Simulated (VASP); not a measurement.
# YCuP2 (Cmme) in VASP: single point with r2SCAN+U

Aim: the single point of YCuP2 with r2SCAN+U.

All numbers are computed with VASP 6.6.1; they aren't measurements. Logs are shortened: lines on timing, memory, paths and dates and some standing lists are left out, and cuts for length are marked.

### 1 The cell of the first run

The typed cell holds 8 atoms: a = 3.786 Å, b = 3.786 Å, c = 10.221 Å, α = 90.00°, β = 90.00°, γ = 90.06°.

### 2 Single point, r2SCAN+U

Contents of POSCAR:

```
YCuP2
1.0
    2.6756035785      2.6785265333      0.0000000000
    2.6756035785     -2.6785265333      0.0000000000
    0.0000000000      0.0000000000    -10.2213488480
P Cu Y
4 2 2
Direct
    0.2500000000      0.2500000000      0.0000000000
    0.7500000000      0.7500000000      0.0000000000
    0.2500000000      0.7500000000      0.3534928857
    0.7500000000      0.2500000000      0.6465071143
    0.2500000000      0.2500000000      0.5000000000
    0.7500000000      0.7500000000      0.5000000000
    0.2500000000      0.7500000000      0.7675006878
    0.7500000000      0.2500000000      0.2324993122
```

Contents of INCAR.step1:

```
PREC     = Accurate       # precision mode
ENCUT    = 520            # plane-wave cutoff, eV
ISMEAR   = 1              # smearing method
SIGMA    = 0.0168         # smearing width, eV
LREAL    = False          # projectors in reciprocal space
LASPH    = True           # aspherical terms in the spheres
NELM     = 150            # most SCF steps
LMAXMIX  = 4              # l up to which the mixer works
LDAU     = True           # DFT+U
LDAUTYPE = 2            
LDAUL    = -1 -1 2        # shell
LDAUU    = 0 0 6.39       # U, eV
LDAUJ    = 0 0 0        
NBANDS   = 42             # bands
GGA      = PE             # functional
ALGO     = Normal         # electronic algorithm
EDIFF    = 1E-4           # SCF threshold, eV
LWAVE    = True           # write WAVECAR
LCHARG   = False          # write CHGCAR
```

Contents of INCAR.step2:

```
PREC     = Accurate       # precision mode
ENCUT    = 520            # plane-wave cutoff, eV
EDIFF    = 1E-6           # SCF threshold, eV
ISMEAR   = 1              # smearing method
SIGMA    = 0.0168         # smearing width, eV
LREAL    = False          # projectors in reciprocal space
LASPH    = True           # aspherical terms in the spheres
NELM     = 150            # most SCF steps
ALGO     = Normal         # electronic algorithm
ISIF     = 2              # what is computed and relaxed
LWAVE    = False          # write WAVECAR
LCHARG   = False          # write CHGCAR
LMAXMIX  = 4              # l up to which the mixer works
LDAU     = True           # DFT+U
LDAUTYPE = 2            
LDAUL    = -1 -1 2        # shell
LDAUU    = 0 0 6.39       # U, eV
LDAUJ    = 0 0 0        
LDAUPRINT= 1            
METAGGA  = R2SCAN         # meta-GGA
LMIXTAU  = True         
NBANDS   = 42             # bands
ISTART   = 1
```

Contents of KPOINTS:

```
regular mesh
0
Gamma
  6 6 2
```

Potentials or basis: VASP PAW PBE potentials, release 64 (P, Cu, Y_sv).

The run is started by

```console
cat potpaw_PBE.64/P/POTCAR potpaw_PBE.64/Cu/POTCAR potpaw_PBE.64/Y_sv/POTCAR > POTCAR
cp INCAR.step1 INCAR
mpirun -np 1 vasp_std > vasp.out
cp INCAR.step2 INCAR
mpirun -np 1 vasp_std > vasp.out
```

OUTCAR:

```text
PREC = Accurate
   ENCUT = 520
   EDIFF = 1E-6
   ISMEAR = 1
   LREAL = False
   LASPH = True
   NELM = 150
   ISIF = 2
   METAGGA = R2SCAN
   ISTART = 1

 ion  position               nearest neighbor table
   1  0.250  0.250  0.000-   2 2.68   2 2.68   2 2.68   2 2.68   7 3.04   8 3.04   8 3.04   7 3.04

   2  0.750  0.750  0.000-   1 2.68   1 2.68   1 2.68   1 2.68   8 3.04   8 3.04   7 3.04   7 3.04

   3  0.250  0.750  0.353-   5 2.41   6 2.41   5 2.41   6 2.41   8 2.95   8 2.95   8 2.95   8 2.95

   4  0.750  0.250  0.647-   5 2.41   6 2.41   6 2.41   5 2.41   7 2.95   7 2.95   7 2.95   7 2.95

   5  0.250  0.250  0.500-   3 2.41   4 2.41   3 2.41   4 2.41   6 2.68   6 2.68   6 2.68   6 2.68
                             7 3.33   8 3.33   8 3.33   7 3.33
   6  0.750  0.750  0.500-   3 2.41   4 2.41   4 2.41   3 2.41   5 2.68   5 2.68   5 2.68   5 2.68
                             7 3.33   8 3.33   7 3.33   8 3.33
   7  0.250  0.750  0.768-   4 2.95   4 2.95   4 2.95   4 2.95   2 3.04   2 3.04   1 3.04   1 3.04
                             5 3.33   6 3.33   6 3.33   5 3.33
   8  0.750  0.250  0.232-   3 2.95   3 2.95   3 2.95   3 2.95   2 3.04   1 3.04   1 3.04   2 3.04
                             5 3.33   6 3.33   5 3.33   6 3.33

  LATTYP: Found a base centered orthorhombic cell.
 ALAT       =     5.3512071570
 B/A-ratio  =     1.0010924469
 C/A-ratio  =     1.9101015057

  Lattice vectors:

 A1 = (   2.6756035785,   2.6785265333,   0.0000000000)
 A2 = (   2.6756035785,  -2.6785265333,   0.0000000000)
 A3 = (   0.0000000000,   0.0000000000, -10.2213488480)

Analysis of symmetry for initial positions (statically):
=====================================================================
 Subroutine PRICEL returns:
 Original cell was already a primitive cell.

 Routine SETGRP: Setting up the symmetry group for a
 base centered orthorhombic supercell.

 Subroutine GETGRP returns: Found  8 space group operations
 (whereof  4 operations were pure point group operations)
 out of a pool of  8 trial point group operations.

The static configuration has the point symmetry C_2h.
 The point group associated with its full space group is D_2h.

Analysis of symmetry for dynamics (positions and initial velocities):
=====================================================================
 Subroutine PRICEL returns:
 Original cell was already a primitive cell.

 Routine SETGRP: Setting up the symmetry group for a
 base centered orthorhombic supercell.

 Subroutine GETGRP returns: Found  8 space group operations
 (whereof  4 operations were pure point group operations)
 out of a pool of  8 trial point group operations.

The dynamic configuration has the point symmetry C_2h.
 The point group associated with its full space group is D_2h.

 Subroutine INISYM returns: Found  8 space group operations
 (whereof  4 operations are pure point group operations),
 and found     1 'primitive' translations

----------------------------------------------------------------------------------------

                                     Primitive cell

  volume of cell :     146.5062

  direct lattice vectors                    reciprocal lattice vectors
     2.675603579  2.678526533  0.000000000     0.186873722  0.186669795  0.000000000
     2.675603579 -2.678526533  0.000000000     0.186873722 -0.186669795  0.000000000
     0.000000000  0.000000000-10.221348848     0.000000000  0.000000000 -0.097834446

  length of vectors
     3.785942274  3.785942274 10.221348848     0.264135194  0.264135194  0.097834446

  position of ions in fractional coordinates (direct lattice)
[... 127 lines left out ...]
 Methfessel and Paxton  Order N= 1 SIGMA  =   0.02
  energy-cutoff  :      520.00
  volume of cell :      146.51
 maximum number of plane-waves:      3972
   NGX = 15   NGY = 15   NGZ = 39

atom =   7  type =  3  l = 2

 onsite density matrix

spin component  1

  0.0547  0.0000  0.0000 -0.0000 -0.0000
  0.0000  0.0701 -0.0000  0.0000 -0.0000
  0.0000 -0.0000  0.0512  0.0000 -0.0000
 -0.0000  0.0000  0.0000  0.0702  0.0000
 -0.0000 -0.0000 -0.0000  0.0000  0.0804

spin component  2

  0.0547  0.0000  0.0000 -0.0000 -0.0000
  0.0000  0.0701 -0.0000  0.0000 -0.0000
  0.0000 -0.0000  0.0512  0.0000 -0.0000
 -0.0000  0.0000  0.0000  0.0702  0.0000
 -0.0000 -0.0000 -0.0000  0.0000  0.0804

 occupancies and eigenvectors

  o =  0.0512  v =  0.0000  0.0000 -1.0000 -0.0000 -0.0006  0.0000  0.0000  0.0000  0.0000  0.0000      0.0000  0.0000  0.0000  0.0000  0.0000  0.0000  0.0000  0.0000  0.0000  0.0000
  o =  0.0512  v =  0.0000  0.0000  0.0000  0.0000  0.0000  0.0000  0.0000 -1.0000 -0.0000 -0.0006      0.0000  0.0000  0.0000  0.0000  0.0000  0.0000  0.0000  0.0000  0.0000  0.0000
  o =  0.0547  v =  0.0000  0.0000  0.0000  0.0000  0.0000  1.0000  0.0000  0.0000  0.0000  0.0000      0.0000  0.0000  0.0000  0.0000  0.0000  0.0000  0.0000  0.0000  0.0000  0.0000
  o =  0.0547  v =  1.0000  0.0000  0.0000  0.0000  0.0000  0.0000  0.0000  0.0000  0.0000  0.0000      0.0000  0.0000  0.0000  0.0000  0.0000  0.0000  0.0000  0.0000  0.0000  0.0000
  o =  0.0701  v =  0.0000 -1.0000 -0.0000 -0.0000 -0.0000  0.0000  0.0000  0.0000  0.0000  0.0000      0.0000  0.0000  0.0000  0.0000  0.0000  0.0000  0.0000  0.0000  0.0000  0.0000
  o =  0.0701  v =  0.0000  0.0000  0.0000  0.0000  0.0000  0.0000 -1.0000 -0.0000 -0.0000 -0.0000      0.0000  0.0000  0.0000  0.0000  0.0000  0.0000  0.0000  0.0000  0.0000  0.0000
  o =  0.0702  v =  0.0000 -0.0000  0.0000  1.0000 -0.0000  0.0000  0.0000  0.0000  0.0000  0.0000      0.0000  0.0000  0.0000  0.0000  0.0000  0.0000  0.0000  0.0000  0.0000  0.0000
  o =  0.0702  v =  0.0000  0.0000  0.0000  0.0000  0.0000  0.0000 -0.0000  0.0000  1.0000 -0.0000      0.0000  0.0000  0.0000  0.0000  0.0000  0.0000  0.0000  0.0000  0.0000  0.0000
  o =  0.0804  v =  0.0000  0.0000  0.0000  0.0000  0.0000  0.0000  0.0000  0.0006  0.0000 -1.0000      0.0000  0.0000  0.0000  0.0000  0.0000  0.0000  0.0000  0.0000  0.0000  0.0000
  o =  0.0804  v =  0.0000  0.0000  0.0006  0.0000 -1.0000  0.0000  0.0000  0.0000  0.0000  0.0000      0.0000  0.0000  0.0000  0.0000  0.0000  0.0000  0.0000  0.0000  0.0000  0.0000

atom =   8  type =  3  l = 2

 onsite density matrix

spin component  1

  0.0547 -0.0000  0.0000  0.0000 -0.0000
 -0.0000  0.0701 -0.0000  0.0000 -0.0000
  0.0000 -0.0000  0.0512  0.0000 -0.0000
  0.0000  0.0000  0.0000  0.0702  0.0000
 -0.0000 -0.0000 -0.0000  0.0000  0.0804

spin component  2

  0.0547 -0.0000  0.0000  0.0000 -0.0000
 -0.0000  0.0701 -0.0000  0.0000 -0.0000
  0.0000 -0.0000  0.0512  0.0000 -0.0000
  0.0000  0.0000  0.0000  0.0702  0.0000
 -0.0000 -0.0000 -0.0000  0.0000  0.0804

 occupancies and eigenvectors

  o =  0.0512  v =  0.0000 -0.0000  1.0000 -0.0000  0.0006  0.0000  0.0000  0.0000  0.0000  0.0000      0.0000  0.0000  0.0000  0.0000  0.0000  0.0000  0.0000  0.0000  0.0000  0.0000
  o =  0.0512  v =  0.0000  0.0000  0.0000  0.0000  0.0000  0.0000 -0.0000  1.0000 -0.0000  0.0006      0.0000  0.0000  0.0000  0.0000  0.0000  0.0000  0.0000  0.0000  0.0000  0.0000
  o =  0.0547  v =  0.0000  0.0000  0.0000  0.0000  0.0000  1.0000  0.0000  0.0000  0.0000  0.0000      0.0000  0.0000  0.0000  0.0000  0.0000  0.0000  0.0000  0.0000  0.0000  0.0000
  o =  0.0547  v =  1.0000  0.0000  0.0000  0.0000  0.0000  0.0000  0.0000  0.0000  0.0000  0.0000      0.0000  0.0000  0.0000  0.0000  0.0000  0.0000  0.0000  0.0000  0.0000  0.0000
  o =  0.0701  v =  0.0000  1.0000  0.0000 -0.0000  0.0000  0.0000  0.0000  0.0000  0.0000  0.0000      0.0000  0.0000  0.0000  0.0000  0.0000  0.0000  0.0000  0.0000  0.0000  0.0000
  o =  0.0701  v =  0.0000  0.0000  0.0000  0.0000  0.0000  0.0000  1.0000  0.0000 -0.0000  0.0000      0.0000  0.0000  0.0000  0.0000  0.0000  0.0000  0.0000  0.0000  0.0000  0.0000
  o =  0.0702  v =  0.0000  0.0000  0.0000  1.0000 -0.0000  0.0000  0.0000  0.0000  0.0000  0.0000      0.0000  0.0000  0.0000  0.0000  0.0000  0.0000  0.0000  0.0000  0.0000  0.0000
  o =  0.0702  v =  0.0000  0.0000  0.0000  0.0000  0.0000  0.0000  0.0000  0.0000  1.0000 -0.0000      0.0000  0.0000  0.0000  0.0000  0.0000  0.0000  0.0000  0.0000  0.0000  0.0000
  o =  0.0804  v =  0.0000  0.0000  0.0000  0.0000  0.0000  0.0000  0.0000  0.0006 -0.0000 -1.0000      0.0000  0.0000  0.0000  0.0000  0.0000  0.0000  0.0000  0.0000  0.0000  0.0000
  o =  0.0804  v =  0.0000  0.0000  0.0006 -0.0000 -1.0000  0.0000  0.0000  0.0000  0.0000  0.0000      0.0000  0.0000  0.0000  0.0000  0.0000  0.0000  0.0000  0.0000  0.0000  0.0000

 number of electron      63.9999964 magnetization

 Free energy of the ion-electron system (eV)
  ---------------------------------------------------
  ext. energy  EPLUGINS =         0.00000000
  ---------------------------------------------------
  free energy    TOTEN  =      -101.11576012 eV

  energy without entropy =     -101.11578583  energy(sigma->0) =     -101.11576869

 E-fermi :   6.7653     XC(G=0): -11.3092

 val. band max:        6.7542421510   @ k =   0.1667  -0.0000   0.0000
 cond. band min:       6.7728619473   @ k =  -0.1667   0.1667   0.5000
 fundamental gap:      0.0186197962
 Fermi energy:         6.7652650130

 k-point     1 :       0.0000    0.0000    0.0000
  band No.  band energies     occupation
      1     -39.1757      2.00000
      2     -39.1755      2.00000
      3     -18.4858      2.00000
      4     -18.4662      2.00000
      5     -18.3367      2.00000
      6     -18.3366      2.00000
[... 1069 lines left out ...]
     41      11.6287      0.00000
     42      11.6400      0.00000

 [... further k-points ...]
[... 5 lines left out ...]
  --------------------------------------------------------------------------------------
  -------------------------------------------------------------------------------------
  Total        0.0736679      0.1151352     -1.4716794      0.0000000      0.0000000      0.0000000
  in kB        0.8056252      1.2591074    -16.0941436      0.0000000      0.0000000      0.0000000
  external PRESSURE =      -4.6764703 kB  Pullay stress =       0.0000000 kB

 VOLUME and BASIS-vectors are now :
 -----------------------------------------------------------------------------
  energy-cutoff  :      520.00
  volume of cell :      146.51
      direct lattice vectors                 reciprocal lattice vectors
     2.675603579  2.678526533  0.000000000     0.186873722  0.186669795  0.000000000
     2.675603579 -2.678526533  0.000000000     0.186873722 -0.186669795  0.000000000
     0.000000000  0.000000000-10.221348848     0.000000000  0.000000000 -0.097834446

 POSITION                                       TOTAL-FORCE (eV/Angst)
 -----------------------------------------------------------------------------------
      1.33780      0.00000      0.00000         0.000000      0.000000      0.000000
      4.01341      0.00000      0.00000         0.000000      0.000000      0.000000
      2.67560     -1.33926     -3.61317         0.000000      0.000000     -0.116226
      2.67560      1.33926     -6.60817        -0.000000      0.000000      0.116226
      1.33780      0.00000     -5.11067         0.000000     -0.000000      0.000000
      4.01341      0.00000     -5.11067         0.000000     -0.000000      0.000000
      2.67560     -1.33926     -7.84489        -0.000000      0.000000      0.049963
      2.67560      1.33926     -2.37646         0.000000      0.000000     -0.049963
 -----------------------------------------------------------------------------------
    total drift:                                0.000000      0.000000     -0.000000

  FREE ENERGIE OF THE ION-ELECTRON SYSTEM (eV)
  ---------------------------------------------------
  free  energy   TOTEN  =      -101.1157601166 eV

  energy  without entropy=     -101.1157858326  energy(sigma->0) =     -101.11576869
```

Wall time 8.1 min (1 thread of Intel Xeon Platinum 8488C (Sapphire Rapids), shared host); peak memory 0.36 GiB.

What came out:

```yaml
Free_energy: -101.1158 eV
Pressure: -0.5 GPa
Largest_force: 0.116 eV/Å
Band_gap_on_the_k_mesh: zero (bands 32 and 33 overlap by 0.82 eV)
```

Forces in eV/Å, atoms in the order of the input:
```
P    0.000  0.000  0.000
P    0.000  0.000  0.000
P    0.000  0.000 -0.116
P    0.000  0.000  0.116
Cu   0.000  0.000  0.000
Cu   0.000  0.000  0.000
Y    0.000  0.000  0.050
Y    0.000  0.000 -0.050
```

Eigenvalues of the final occupation matrices:
| site | spin | trace | eigenvalues |
| --- | --- | --- | --- |
| site 7 d | 1 | 0.33 | 0.05 0.05 0.07 0.07 0.08 |
| site 7 d | 2 | 0.33 | 0.05 0.05 0.07 0.07 0.08 |
| site 8 d | 1 | 0.33 | 0.05 0.05 0.07 0.07 0.08 |
| site 8 d | 2 | 0.33 | 0.05 0.05 0.07 0.07 0.08 |

Caveat: the PAW data sets were made with another functional, which shifts forces and pressure a little; U without spin polarisation on a metal has little footing; the U is typed as a test and isn't derived for this compound.
